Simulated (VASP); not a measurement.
# BiCl3 (Pnma) in VASP: relaxation of cell and atoms with LDA

Aim: the relaxation of cell and atoms of BiCl3 with LDA.

Everything below comes from runs of VASP 6.6.1. Logs are shortened: lines on timing, memory, paths and dates and some standing lists are left out, and cuts for length are marked.

## (1) The cell of the first run

The structure is orthorhombic, space group Pnma (No. 62). Conventional cell: a = 7.709 Å, b = 8.870 Å, c = 6.399 Å, α = 90.00°, β = 90.00°, γ = 90.00°. Within 3.3 Å of Bi (site symmetry m) lie 6 Cl at 2.51 to 3.13 Å. Cl (site symmetry 1) has 3 Bi at 2.60 to 3.47 Å and 9 Cl at 3.34 to 3.83 Å within 3.9 Å. Cl (site symmetry m) has 2 Bi at 2.51 to 3.13 Å within 3.3 Å.

## (2) Relaxation of cell and atoms, LDA

Contents of INCAR:

```
SYSTEM = BiCl3
PREC     = Accurate       ! precision mode
ENCUT    = 600            ! plane-wave cutoff, eV
EDIFF    = 1E-6           ! SCF threshold, eV
ISMEAR   = -1             ! smearing method
SIGMA    = 0.01           ! smearing width, eV
LREAL    = Auto         
LASPH    = .TRUE.         ! aspherical terms in the spheres
NELM     = 100            ! most SCF steps
ALGO     = Normal         ! electronic algorithm
ISIF     = 3              ! what is computed and relaxed
LWAVE    = .FALSE.        ! write WAVECAR
LCHARG   = .FALSE.        ! write CHGCAR
IBRION   = 2              ! ionic algorithm
NSW      = 80             ! ionic steps
EDIFFG   = -0.01          ! ionic threshold
KPAR     = 4
```

Contents of KPOINTS:

```
Automatic mesh
0
G
  4 3 4
  0 0 0
```

Contents of POSCAR:

```
BiCl3
1.0
    7.7094101000      0.0000000000      0.0000000000
    0.0000000000      8.8704827000      0.0000000000
    0.0000000000      0.0000000000      6.3985749000
Bi Cl
4 12
Direct
    0.5613659300      0.7500000000      0.5089875300
    0.4386340700      0.2500000000      0.4910124700
    0.0613659300      0.7500000000      0.9910124700
    0.9386340700      0.2500000000      0.0089875300
    0.3273797500      0.9383306700      0.6403676200
    0.6726202500      0.4383306700      0.3596323800
    0.8273797500      0.9383306700      0.8596323800
    0.1726202500      0.4383306700      0.1403676200
    0.0529439400      0.2500000000      0.6421970200
    0.9470560600      0.7500000000      0.3578029800
    0.5529439400      0.2500000000      0.8578029800
    0.4470560600      0.7500000000      0.1421970200
    0.1726202500      0.0616693300      0.1403676200
    0.8273797500      0.5616693300      0.8596323800
    0.6726202500      0.0616693300      0.3596323800
    0.3273797500      0.5616693300      0.6403676200
```

Potentials or basis: VASP PAW LDA potentials, release 64 (Bi_d, Cl).

The run is started by

```sh
$ cat potpaw_LDA.64/Bi_d/POTCAR potpaw_LDA.64/Cl/POTCAR > POTCAR
$ mpirun -np 4 vasp_std > vasp.out
```

OUTCAR:

```text
SYSTEM = BiCl3
   PREC = Accurate
   ENCUT = 600
   EDIFF = 1E-6
   ISMEAR = -1
   LREAL = Auto
   LASPH = .TRUE.
   NELM = 100
   ISIF = 3
   IBRION = 2
   NSW = 80
   EDIFFG = -0.01

 ion  position               nearest neighbor table
   1  0.561  0.750  0.509-  12 2.51   5 2.60  16 2.60  15 3.05   6 3.05  10 3.13
   2  0.439  0.250  0.491-  11 2.51   6 2.60  15 2.60   5 3.05  16 3.05   9 3.13
   3  0.061  0.750  0.991-  10 2.51   7 2.60  14 2.60  13 3.05   8 3.05  12 3.13
   4  0.939  0.250  0.009-   9 2.51   8 2.60  13 2.60   7 3.05  14 3.05  11 3.13
   5  0.327  0.938  0.640-   1 2.60   2 3.05
   6  0.673  0.438  0.360-   2 2.60   1 3.05
   7  0.827  0.938  0.860-   3 2.60   4 3.05
   8  0.173  0.438  0.140-   4 2.60   3 3.05
   9  0.053  0.250  0.642-   4 2.51   2 3.13
  10  0.947  0.750  0.358-   3 2.51   1 3.13
  11  0.553  0.250  0.858-   2 2.51   4 3.13
  12  0.447  0.750  0.142-   1 2.51   3 3.13
  13  0.173  0.062  0.140-   4 2.60   3 3.05
  14  0.827  0.562  0.860-   3 2.60   4 3.05
  15  0.673  0.062  0.360-   2 2.60   1 3.05
  16  0.327  0.562  0.640-   1 2.60   2 3.05

  LATTYP: Found a simple orthorhombic cell.
 ALAT       =     6.3985749000
 B/A-ratio  =     1.2048636174
 C/A-ratio  =     1.3863216167

  Lattice vectors:

 A1 = (   0.0000000000,   0.0000000000,   6.3985749000)
 A2 = (   7.7094101000,   0.0000000000,   0.0000000000)
 A3 = (   0.0000000000,   8.8704827000,   0.0000000000)

Analysis of symmetry for initial positions (statically):
=====================================================================
 Subroutine PRICEL returns:
 Original cell was already a primitive cell.

 Routine SETGRP: Setting up the symmetry group for a
 simple orthorhombic supercell.

 Subroutine GETGRP returns: Found  8 space group operations
 (whereof  2 operations were pure point group operations)
 out of a pool of  8 trial point group operations.

The static configuration has the point symmetry S_2 .
 The point group associated with its full space group is D_2h.

Analysis of symmetry for dynamics (positions and initial velocities):
=====================================================================
 Subroutine PRICEL returns:
 Original cell was already a primitive cell.

 Routine SETGRP: Setting up the symmetry group for a
 simple orthorhombic supercell.

 Subroutine GETGRP returns: Found  8 space group operations
 (whereof  2 operations were pure point group operations)
 out of a pool of  8 trial point group operations.

The dynamic configuration has the point symmetry S_2 .
 The point group associated with its full space group is D_2h.

 Subroutine INISYM returns: Found  8 space group operations
 (whereof  2 operations are pure point group operations),
 and found     1 'primitive' translations

----------------------------------------------------------------------------------------

                                     Primitive cell

  volume of cell :     437.5742

  direct lattice vectors                    reciprocal lattice vectors
     7.709410100  0.000000000  0.000000000     0.129711610  0.000000000  0.000000000
     0.000000000  8.870482700  0.000000000     0.000000000  0.112733437  0.000000000
     0.000000000  0.000000000  6.398574900     0.000000000  0.000000000  0.156284800

  length of vectors
     7.709410100  8.870482700  6.398574900     0.129711610  0.112733437  0.156284800

  position of ions in fractional coordinates (direct lattice)
     0.561365930  0.750000000  0.508987530
     0.438634070  0.250000000  0.491012470
     0.061365930  0.750000000  0.991012470
     0.938634070  0.250000000  0.008987530
     0.327379750  0.938330670  0.640367620
     0.672620250  0.438330670  0.359632380
[... 8 lines left out ...]
     0.672620250  0.061669330  0.359632380
     0.327379750  0.561669330  0.640367620

  ion indices of the primitive-cell ions
   primitive index   ion index
                 1           1
                 2           2
                 3           3
                 4           4
                 5           5
                 6           6
[... 8 lines left out ...]
                15          15
                16          16

[... 32 lines left out ...]
  0.250000  0.333333  0.000000      4.000000
  0.500000  0.333333  0.000000      2.000000
[... 10 lines left out ...]
  0.250000  0.333333  0.500000      4.000000
  0.500000  0.333333  0.500000      2.000000
   k-points           NKPTS =     18   k-points in BZ     NKDIM =     18   number of bands    NBANDS=     86
   number of dos      NEDOS =    301   number of ions     NIONS =     16
   total plane-waves  NPLWV = 248832
   dimension x,y,z NGX =    64 NGY =   72 NGZ =   54
   dimension x,y,z NGXF=   128 NGYF=  144 NGZF=  108
   ions per type =               4  12
   NGX,Y,Z   is equivalent  to a cutoff of  13.80, 13.49, 14.03 a.u.
   NGXF,Y,Z  is equivalent  to a cutoff of  27.60, 26.99, 28.06 a.u.
 SYSTEM =  BiCl3
   PREC   = accura    normal or accurate (medium, high low for compatibility)
   ISTART =      0    job   : 0-new  1-cont  2-samecut
   ICHARG =      2    charge: 1-file 2-atom 10-const
   ISPIN  =      1    spin polarized calculation?
   LNONCOLLINEAR =      F non collinear calculations
   LSORBIT =      F    spin-orbit coupling
   LASPH  =      T    aspherical Exc in radial PAW
   ENCUT  =  600.0 eV  44.10 Ry    6.64 a.u.  15.40 17.72 12.78*2*pi/ulx,y,z
   NELM   =    100;   NELMIN=  2; NELMDL= -5     # of ELM steps
   EDIFF  = 0.1E-05   stopping-criterion for ELM
   LREAL  =      T    real-space projection
   EDIFFG = -.1E-01   stopping-criterion for IOM
   NSW    =     80    number of steps for IOM
   IBRION =      2    ionic relax: 0-MD 1-quasi-New 2-CG
   NFREE  =      1    steps in history (QN), initial steepest desc. (CG)
   ISIF   =      3    stress and relaxation
   ISYM   =      2    0-nonsym 1-usesym 2-fastsym
   POTIM  = 0.5000    time-step for ionic-motion
   TEBEG  =    0.0;   TEEND  =   0.0 temperature during run
   PSTRESS=    0.0 pullay stress
   NELECT =     144.0000    total number of electrons
   NUPDOWN=      -1.0000    fix difference up-down
   EMIN   =  10.00;   EMAX   =-10.00  energy-range for DOS
   EFERMI =   0.00;   METHOD = LEGACY
   ISMEAR =    -1;   SIGMA  =   0.01  broadening in eV -4-tet -1-fermi 0-gaus
   EFERMI_NEDOS =   21; number of points for ismear=-14 and -15
   IALGO  =     38    algorithm
   IMIX   =      4    mixing-type and parameters
     AMIX     =   0.40;   BMIX     =  1.00
     AMIX_MAG =   1.60;   BMIX_MAG =  1.00
  volume/ion in A,a.u.               =      27.35       184.56
  Fermi-wavevector in a.u.,A,eV,Ry     =   1.130260  2.135882 17.381282  1.277488
  Thomas-Fermi vector in A             =   2.266956
   LORBIT       =      0    0 simple, 1 ext, 2 COOP (PROOUT), +10 PAW based schemes
   GGA     = CA    functional components
   LHFCALC =     F    Hartree Fock is set to
   AEXX    =    0.0000 exact exchange contribution
   IVDW    =     0    specifies the selected vdW correction
   LEPSILON=     F    determine dielectric tensor
   LRPA    =     F    only Hartree local field effects (RPA)
 conjugate gradient relaxation of ions
 non-spin polarized calculation
  energy-cutoff  :      600.00
  volume of cell :      437.57
 maximum number of plane-waves:     14629
 NGX is ok and might be reduce to    64
   NGX = 31   NGY = 35   NGZ = 25

--------------------------------------- Ionic step        1  -------------------------------------------

 number of electron     144.0000002 magnetization

 Free energy of the ion-electron system (eV)
  ---------------------------------------------------
  ext. energy  EPLUGINS =         0.00000000
  ---------------------------------------------------
  free energy    TOTEN  =       -60.15678917 eV

  energy without entropy =      -60.15678917  energy(sigma->0) =      -60.15678917

------------------------ aborting loop because EDIFF is reached ----------------------------------------

  FORCE on cell =-STRESS in cart. coord.  units (eV):
  Direction    XX          YY          ZZ          XY          YZ          ZX
  --------------------------------------------------------------------------------------
  -------------------------------------------------------------------------------------
  Total       -6.9457100     -7.9983258     -6.2374354      0.0000000      0.0000000     -0.0000000
  in kB      -25.4317105    -29.2858622    -22.8383637      0.0000000      0.0000000     -0.0000000
  external PRESSURE =     -25.8519788 kB  Pullay stress =       0.0000000 kB
[... 131 lines left out ...]
  FREE ENERGIE OF THE ION-ELECTRON SYSTEM (eV)
  ---------------------------------------------------
  free  energy   TOTEN  =       -60.3309758225 eV

  energy  without entropy=      -60.3309758225  energy(sigma->0) =      -60.33097582

 E-fermi :   3.0201     XC(G=0):  -9.8505

 val. band max:        2.7091974618   @ k =   0.2500   0.3333   0.0000
 cond. band min:       5.5711002187   @ k =   0.0000   0.3333   0.2500
 fundamental gap:      2.8619027568
 Fermi energy:         3.0201293647

 k-point     1 :       0.0000    0.0000    0.0000
  band No.  band energies     occupation
      1     -19.4091      2.00000
      2     -19.4010      2.00000
      3     -19.3990      2.00000
      4     -19.3897      2.00000
      5     -19.3801      2.00000
      6     -19.3795      2.00000
[... 1555 lines left out ...]
     83       7.6549      0.00000
     84       7.6549      0.00000
 [bands above 84 left out]

[... ionic steps 4 to 24 ...]

--------------------------------------- Ionic step       25  -------------------------------------------

 number of electron     144.0000011 magnetization

------------------------ aborting loop because EDIFF is reached ----------------------------------------
[... 95 lines left out ...]
--------------------------------------- Ionic step       27  -------------------------------------------

 number of electron     144.0000011 magnetization

 Free energy of the ion-electron system (eV)
  ---------------------------------------------------
  ext. energy  EPLUGINS =         0.00000000
  ---------------------------------------------------
  free energy    TOTEN  =       -60.64655476 eV

  energy without entropy =      -60.64655476  energy(sigma->0) =      -60.64655476

 E-fermi :   3.0352     XC(G=0):  -9.8942

 val. band max:        2.8174753504   @ k =   0.2500   0.3333   0.0000
 cond. band min:       5.6250580540   @ k =   0.0000   0.3333   0.2500
 fundamental gap:      2.8075827036
 Fermi energy:         3.0351868536

 k-point     1 :       0.0000    0.0000    0.0000
  band No.  band energies     occupation
      1     -19.3265      2.00000
      2     -19.3189      2.00000
      3     -19.3149      2.00000
      4     -19.3059      2.00000
      5     -19.2935      2.00000
      6     -19.2933      2.00000
[... 1555 lines left out ...]
     83       7.7577      0.00000
     84       7.7577      0.00000
 [bands above 84 left out]

------------------------ aborting loop because EDIFF is reached ----------------------------------------

  FORCE on cell =-STRESS in cart. coord.  units (eV):
  Direction    XX          YY          ZZ          XY          YZ          ZX
  --------------------------------------------------------------------------------------
  -------------------------------------------------------------------------------------
  Total        0.0117852      0.0529978      0.0358361      0.0000000      0.0000000     -0.0000000
  in kB        0.0495517      0.2228326      0.1506749      0.0000000      0.0000000     -0.0000000
  external PRESSURE =       0.1410197 kB  Pullay stress =       0.0000000 kB
[... 31 lines left out ...]
  FREE ENERGIE OF THE ION-ELECTRON SYSTEM (eV)
  ---------------------------------------------------
  free  energy   TOTEN  =       -60.6465547575 eV

  energy  without entropy=      -60.6465547575  energy(sigma->0) =      -60.64655476

 reached required accuracy - stopping structural energy minimisation
```

Wall time 48 min (4 MPI ranks of Intel Xeon 6975P-C (Granite Rapids), shared host); peak memory 0.8 GiB.

Results:

| Property | Result |
| --- | --- |
| Free energy | -60.6466 eV |
| Relaxed volume | 23.82 Å³/atom |
| Relaxed cell | a = 7.342 Å, b = 8.532 Å, c = 6.083 Å, α = 90.00°, β = 90.00°, γ = 90.00° |
| Space group after relaxing (to 0.1 Å) | Pnma (No. 62) |
| Energy gained by relaxing | 30.6 meV/atom |
| Ionic steps | 27 |
| Pressure after relaxing | 0.0 GPa |
| Largest force after relaxing | 0.006 eV/Å |
| Band gap on the k mesh | 2.81 eV (least direct gap 3.03 eV) |

Forces in eV/Å, atoms in the order of the input:
```
Bi   0.006  0.000  0.002
Bi  -0.006  0.000 -0.002
Bi   0.006  0.000 -0.002
Bi  -0.006  0.000  0.002
Cl   0.003  0.003 -0.004
Cl  -0.003  0.003  0.004
Cl   0.003  0.003  0.004
Cl  -0.003  0.003 -0.004
Cl  -0.003  0.000 -0.001
Cl   0.003  0.000  0.001
Cl  -0.003  0.000  0.001
Cl   0.003  0.000 -0.001
Cl  -0.003 -0.003 -0.004
Cl   0.003 -0.003  0.004
Cl  -0.003 -0.003  0.004
Cl   0.003 -0.003 -0.004
```

The path:
```tsv
step	energy change (eV)	largest force (eV/Å)	pressure (GPa)	volume (Å³)
1	0.0000	0.1192	-2.59	437.57
2	-0.1484	0.7407	0.99	410.22
3	-0.1742	0.5086	-0.11	417.49
4	-0.2587	0.4283	-0.05	410.96
5	-0.3635	0.2735	0.61	391.75
6	-0.4057	0.1807	-0.52	392.50
7	-0.4076	0.1833	-0.34	392.36
8	-0.4226	0.1715	0.11	388.83
9	-0.4235	0.1908	0.27	387.75
10	-0.4362	0.1659	0.19	387.28
11	-0.4626	0.0969	0.01	385.85
12	-0.4604	0.1296	-0.19	382.95
13	-0.4703	0.0768	-0.11	384.40
14	-0.4762	0.0761	0.06	382.67
15	-0.4775	0.1093	0.18	381.45
16	-0.4827	0.0798	-0.02	381.94
17	-0.4840	0.0517	-0.27	382.57
18	-0.4842	0.0581	-0.19	382.37
19	-0.4867	0.0397	0.02	380.79
20	-0.4867	0.0406	0.02	380.69
21	-0.4880	0.0284	0.06	380.48
22	-0.4884	0.0385	0.09	380.27
23	-0.4892	0.0240	-0.08	381.25
24	-0.4892	0.0253	-0.08	381.24
25	-0.4896	0.0171	0.02	381.01
26	-0.4896	0.0142	0.00	381.06
27	-0.4898	0.0061	0.01	381.06
```

Final structure:
```
CELL_PARAMETERS angstrom
7.34181 0.00000 0.00000
0.00000 8.53224 0.00000
0.00000 0.00000 6.08308
ATOMIC_POSITIONS crystal
Bi 0.59134 0.75000 0.51617
Bi 0.40866 0.25000 0.48383
Bi 0.09134 0.75000 0.98383
Bi 0.90866 0.25000 0.01617
Cl 0.32320 0.93884 0.64519
Cl 0.67680 0.43884 0.35481
Cl 0.82320 0.93884 0.85481
Cl 0.17680 0.43884 0.14519
Cl 0.03804 0.25000 0.62673
Cl 0.96196 0.75000 0.37327
Cl 0.53804 0.25000 0.87327
Cl 0.46196 0.75000 0.12673
Cl 0.17680 0.06116 0.14519
Cl 0.82320 0.56116 0.85481
Cl 0.67680 0.06116 0.35481
Cl 0.32320 0.56116 0.64519
```

Caveat: spin-orbit coupling is left out, which moves the levels of the heavy elements; an odd mesh through Γ misses points on the zone boundary, where band edges can lie.
